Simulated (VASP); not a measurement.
# NbB2 (P6/mmm) in VASP: relaxation of shape and atoms at fixed volume with r2SCAN

Aim: the relaxation of shape and atoms at fixed volume of NbB2 with r2SCAN.

Everything below comes from runs of VASP 6.6.1. Logs are shortened: lines on timing, memory, paths and dates and some standing lists are left out, and cuts for length are marked.

## (1) The cell of the first run

Symmetry: P6/mmm, No. 191, hexagonal system. Conventional cell: a = 3.159 Å, b = 3.159 Å, c = 3.398 Å, α = 90.00°, β = 90.00°, γ = 120.00°. Nb (site symmetry 6/mmm) has 12 B at 2.49 Å and 8 Nb at 3.16 to 3.40 Å within 3.4 Å. B (site symmetry -6m2) has 3 B at 1.82 Å and 6 Nb at 2.49 Å within 2.5 Å.

## (2) Relaxation of shape and atoms at fixed volume, r2SCAN (9.79 Å³/atom)

Input file POSCAR:

```
NbB2
1.0
    3.1587101905      0.0000000000      0.0000000000
   -1.5793550952      2.7355232681      0.0000000000
    0.0000000000      0.0000000000      3.3979453504
Nb B
1 2
Direct
    0.0000000000      0.0000000000      0.0000000000
    0.3333333333      0.6666666667      0.5000000000
    0.6666666667      0.3333333333      0.5000000000
```

Input file INCAR.step1:

```
SYSTEM = NbB2
PREC = Accurate
ENCUT = 600
ISMEAR = 0
SIGMA = 0.1
LREAL = .FALSE.
LASPH = .TRUE.
NELM = 100
GGA = PE
ALGO = Normal
EDIFF = 1E-4
LWAVE = .TRUE.
LCHARG = .FALSE.
```

Input file INCAR.step2:

```
SYSTEM = NbB2
PREC = Accurate
ENCUT = 600
EDIFF = 1E-6
ISMEAR = 0
SIGMA = 0.1
LREAL = .FALSE.
LASPH = .TRUE.
NELM = 100
ALGO = Normal
ISIF = 4
LWAVE = .FALSE.
LCHARG = .FALSE.
METAGGA = R2SCAN
LMIXTAU = .TRUE.
IBRION = 2
NSW = 50
EDIFFG = -0.01
ISTART = 1
```

Input file KPOINTS:

```
regular mesh
0
G
  15 15 12
  0 0 0
```

Potentials or basis: VASP PAW PBE potentials, release 64 (Nb_sv, B).

Launch:

```sh
cat potpaw_PBE.64/Nb_sv/POTCAR potpaw_PBE.64/B/POTCAR > POTCAR
cp INCAR.step1 INCAR
mpirun -np 1 vasp_std > vasp.out
cp INCAR.step2 INCAR
mpirun -np 1 vasp_std > vasp.out
```

OUTCAR:

```text
SYSTEM = NbB2
   PREC = Accurate
   ENCUT = 600
   EDIFF = 1E-6
   ISMEAR = 0
   LREAL = .FALSE.
   LASPH = .TRUE.
   NELM = 100
   ISIF = 4
   METAGGA = R2SCAN
   IBRION = 2
   NSW = 50
   EDIFFG = -0.01
   ISTART = 1

 ion  position               nearest neighbor table
   1  0.000  0.000  0.000-   2 2.49   3 2.49   2 2.49   3 2.49   2 2.49   2 2.49   3 2.49   3 2.49
                             3 2.49   3 2.49   2 2.49   2 2.49
   2  0.333  0.667  0.500-   3 1.82   3 1.82   3 1.82   1 2.49   1 2.49   1 2.49   1 2.49   1 2.49
                             1 2.49
   3  0.667  0.333  0.500-   2 1.82   2 1.82   2 1.82   1 2.49   1 2.49   1 2.49   1 2.49   1 2.49
                             1 2.49

  LATTYP: Found a hexagonal cell.
 ALAT       =     3.1587101905
 C/A-ratio  =     1.0757382430

  Lattice vectors:

 A1 = (   3.1587101905,   0.0000000000,   0.0000000000)
 A2 = (  -1.5793550952,   2.7355232681,   0.0000000000)
 A3 = (   0.0000000000,   0.0000000000,   3.3979453504)

Analysis of symmetry for initial positions (statically):
=====================================================================
 Subroutine PRICEL returns:
 Original cell was already a primitive cell.

 Routine SETGRP: Setting up the symmetry group for a
 hexagonal supercell.

 Subroutine GETGRP returns: Found 24 space group operations
 (whereof 24 operations were pure point group operations)
 out of a pool of 24 trial point group operations.

The static configuration has the point symmetry D_6h.

Analysis of symmetry for dynamics (positions and initial velocities):
=====================================================================
 Subroutine PRICEL returns:
 Original cell was already a primitive cell.

 Routine SETGRP: Setting up the symmetry group for a
 hexagonal supercell.

 Subroutine GETGRP returns: Found 24 space group operations
 (whereof 24 operations were pure point group operations)
 out of a pool of 24 trial point group operations.

The dynamic configuration has the point symmetry D_6h.

 Subroutine INISYM returns: Found 24 space group operations
 (whereof 24 operations are pure point group operations),
 and found     1 'primitive' translations

[... 163 lines left out ...]
     3.158710190  0.000000000  0.000000000     0.316584916  0.182780386  0.000000000
    -1.579355095  2.735523268  0.000000000     0.000000000  0.365560773  0.000000000
     0.000000000  0.000000000  3.397945350     0.000000000  0.000000000  0.294295492

 POSITION                                       TOTAL-FORCE (eV/Angst)
 -----------------------------------------------------------------------------------
      0.00000      0.00000      0.00000        -0.000000      0.000000     -0.000000
     -0.00000      1.82368      1.69897        -0.000000      0.000000     -0.000000
      1.57936      0.91184      1.69897         0.000000     -0.000000      0.000000
 -----------------------------------------------------------------------------------
    total drift:                               -0.000000      0.000000      0.000000

  FREE ENERGIE OF THE ION-ELECTRON SYSTEM (eV)
  ---------------------------------------------------
  free  energy   TOTEN  =       -41.7144319284 eV

  energy  without entropy=      -41.7100089678  energy(sigma->0) =      -41.71222045

--------------------------------------- Ionic step        2  -------------------------------------------

 number of electron      19.0000000 magnetization

 Free energy of the ion-electron system (eV)
  ---------------------------------------------------
  ext. energy  EPLUGINS =         0.00000000
  ---------------------------------------------------
  free energy    TOTEN  =       -41.71456790 eV

  energy without entropy =      -41.71013900  energy(sigma->0) =      -41.71235345

 E-fermi :  11.8541     XC(G=0): -13.8358

 val. band max:       11.8365860277   @ k =   0.2000   0.0000   0.3333
 cond. band min:      11.8636163068   @ k =   0.2667   0.2000   0.2500
 fundamental gap:      0.0270302791
 Fermi energy:        11.8540510822

 k-point     1 :       0.0000    0.0000    0.0000
  band No.  band energies     occupation
      1     -45.9259      2.00000
      2     -21.3773      2.00000
      3     -20.9562      2.00000
      4     -20.9562      2.00000
      5      -3.0174      2.00000
      6       7.6147      2.00000
      7       7.6147      2.00000
      8       7.6807      2.00000
      9       8.4284      2.00000
     10      13.0290      0.00000
     11      13.0290      0.00000
     12      14.8734      0.00000
     13      14.8734      0.00000
[... 354 lines left out ...]
  band No.  band energies     occupation
      1     -45.8436      2.00000
      2     -21.5318      2.00000
      3     -21.2553      2.00000
      4     -21.2526      2.00000
      5       1.6921      2.00000
      6       1.6937      2.00000
      7       4.7144      2.00000
      8       7.1328      2.00000
      9       9.4870      2.00000
     10      10.1549      2.00000
     11      12.8496      0.00000
     12      14.0152      0.00000
     13      17.0215      0.00000

 [... further k-points ...]

------------------------ aborting loop because EDIFF is reached ----------------------------------------

  FORCE on cell =-STRESS in cart. coord.  units (eV):
  Direction    XX          YY          ZZ          XY          YZ          ZX
  --------------------------------------------------------------------------------------
  -------------------------------------------------------------------------------------
  Total       -2.8434221     -2.8434221     -2.8126004     -0.0000000     -0.0000000      0.0000000
  in kB     -155.1619859   -155.1619859   -153.4800849     -0.0000000     -0.0000000      0.0000000
  external PRESSURE =    -154.6013522 kB  Pullay stress =       0.0000000 kB

 VOLUME and BASIS-vectors are now :
 -----------------------------------------------------------------------------
  energy-cutoff  :      600.00
  volume of cell :       29.36
      direct lattice vectors                 reciprocal lattice vectors
     3.156378792 -0.000000000  0.000000000     0.316818755  0.182915394  0.000000000
    -1.578189396  2.733504218 -0.000000000     0.000000000  0.365830787  0.000000000
     0.000000000  0.000000000  3.402966857    -0.000000000  0.000000000  0.293861222

 POSITION                                       TOTAL-FORCE (eV/Angst)
 -----------------------------------------------------------------------------------
      3.15638     -0.00000      3.40297         0.000000      0.000000      0.000000
     -0.00000      1.82234      1.70148        -0.000000     -0.000000      0.000000
      1.57819      0.91117      1.70148         0.000000      0.000000     -0.000000
 -----------------------------------------------------------------------------------
    total drift:                                0.000000      0.000000      0.000000

  FREE ENERGIE OF THE ION-ELECTRON SYSTEM (eV)
  ---------------------------------------------------
  free  energy   TOTEN  =       -41.7145678976 eV

  energy  without entropy=      -41.7101389973  energy(sigma->0) =      -41.71235345

 reached required accuracy - stopping structural energy minimisation
```

OSZICAR.step1:

```text
N       E                     dE             d eps       ncg     rms          rms(c)
DAV:   1     0.162731573164E+03    0.16273E+03   -0.10868E+04  4914   0.160E+03
DAV:   2    -0.181460632466E+02   -0.18088E+03   -0.17631E+03  5639   0.508E+02
DAV:   3    -0.285200935100E+02   -0.10374E+02   -0.10068E+02  7591   0.955E+01
DAV:   4    -0.290379645558E+02   -0.51787E+00   -0.51502E+00  7638   0.207E+01
DAV:   5    -0.290556648739E+02   -0.17700E-01   -0.17688E-01  7678   0.336E+00    0.109E+01
DAV:   6    -0.257412025174E+02    0.33145E+01   -0.17359E+01  8146   0.324E+01    0.259E+00
DAV:   7    -0.257588836575E+02   -0.17681E-01   -0.57623E-01  6131   0.773E+00    0.167E+00
DAV:   8    -0.257602866206E+02   -0.14030E-02   -0.85412E-02  9176   0.253E+00    0.396E-01
DAV:   9    -0.257605072374E+02   -0.22062E-03   -0.33624E-03  7435   0.664E-01    0.116E-01
DAV:  10    -0.257603678007E+02    0.13944E-03   -0.45028E-04  5761   0.204E-01    0.358E-02
DAV:  11    -0.257603747797E+02   -0.69790E-05   -0.30526E-05  3487   0.938E-02
   1 F= -.25760375E+02 E0= -.25757927E+02  d E =-.489497E-02
```

Run time: 14 min. Hardware: 1 thread of Intel Xeon 8259CL, shared host; peak memory 0.24 GiB.

What came out:

```
Free energy               : -41.7146 eV
Energy gained by relaxing : 0.0 meV/atom
Ionic steps               : 2
Pressure after relaxing   : -15.5 GPa
Band gap on the k mesh    : zero (an odd number of electrons rules out a gap without spin polarisation)
```

Step by step:
| step | energy change (eV) | largest force (eV/Å) | pressure (GPa) | volume (Å³) |
| --- | --- | --- | --- | --- |
| 1 | 0.0000 | 0.0000 | -15.51 | 29.36 |
| 2 | -0.0001 | 0.0000 | -15.46 | 29.36 |

Final structure:
```yaml
crystal:
  lattice:
    - [3.15638, 0.00000, 0.00000]
    - [-1.57819, 2.73350, 0.00000]
    - [0.00000, 0.00000, 3.40297]
  atoms:
    - { symbol: Nb, position: [0.00000, 0.00000, 0.00000] }
    - { symbol: B, position: [0.33333, 0.66667, 0.50000] }
    - { symbol: B, position: [0.66667, 0.33333, 0.50000] }
```

Caveat: the PAW data sets were made with another functional, which shifts forces and pressure a little; an odd number of electrons without spin polarisation forces a metal; a magnetic or distorted state may lie lower.

The gap in the log of VASP goes by the Fermi energy; the results here count the filled bands.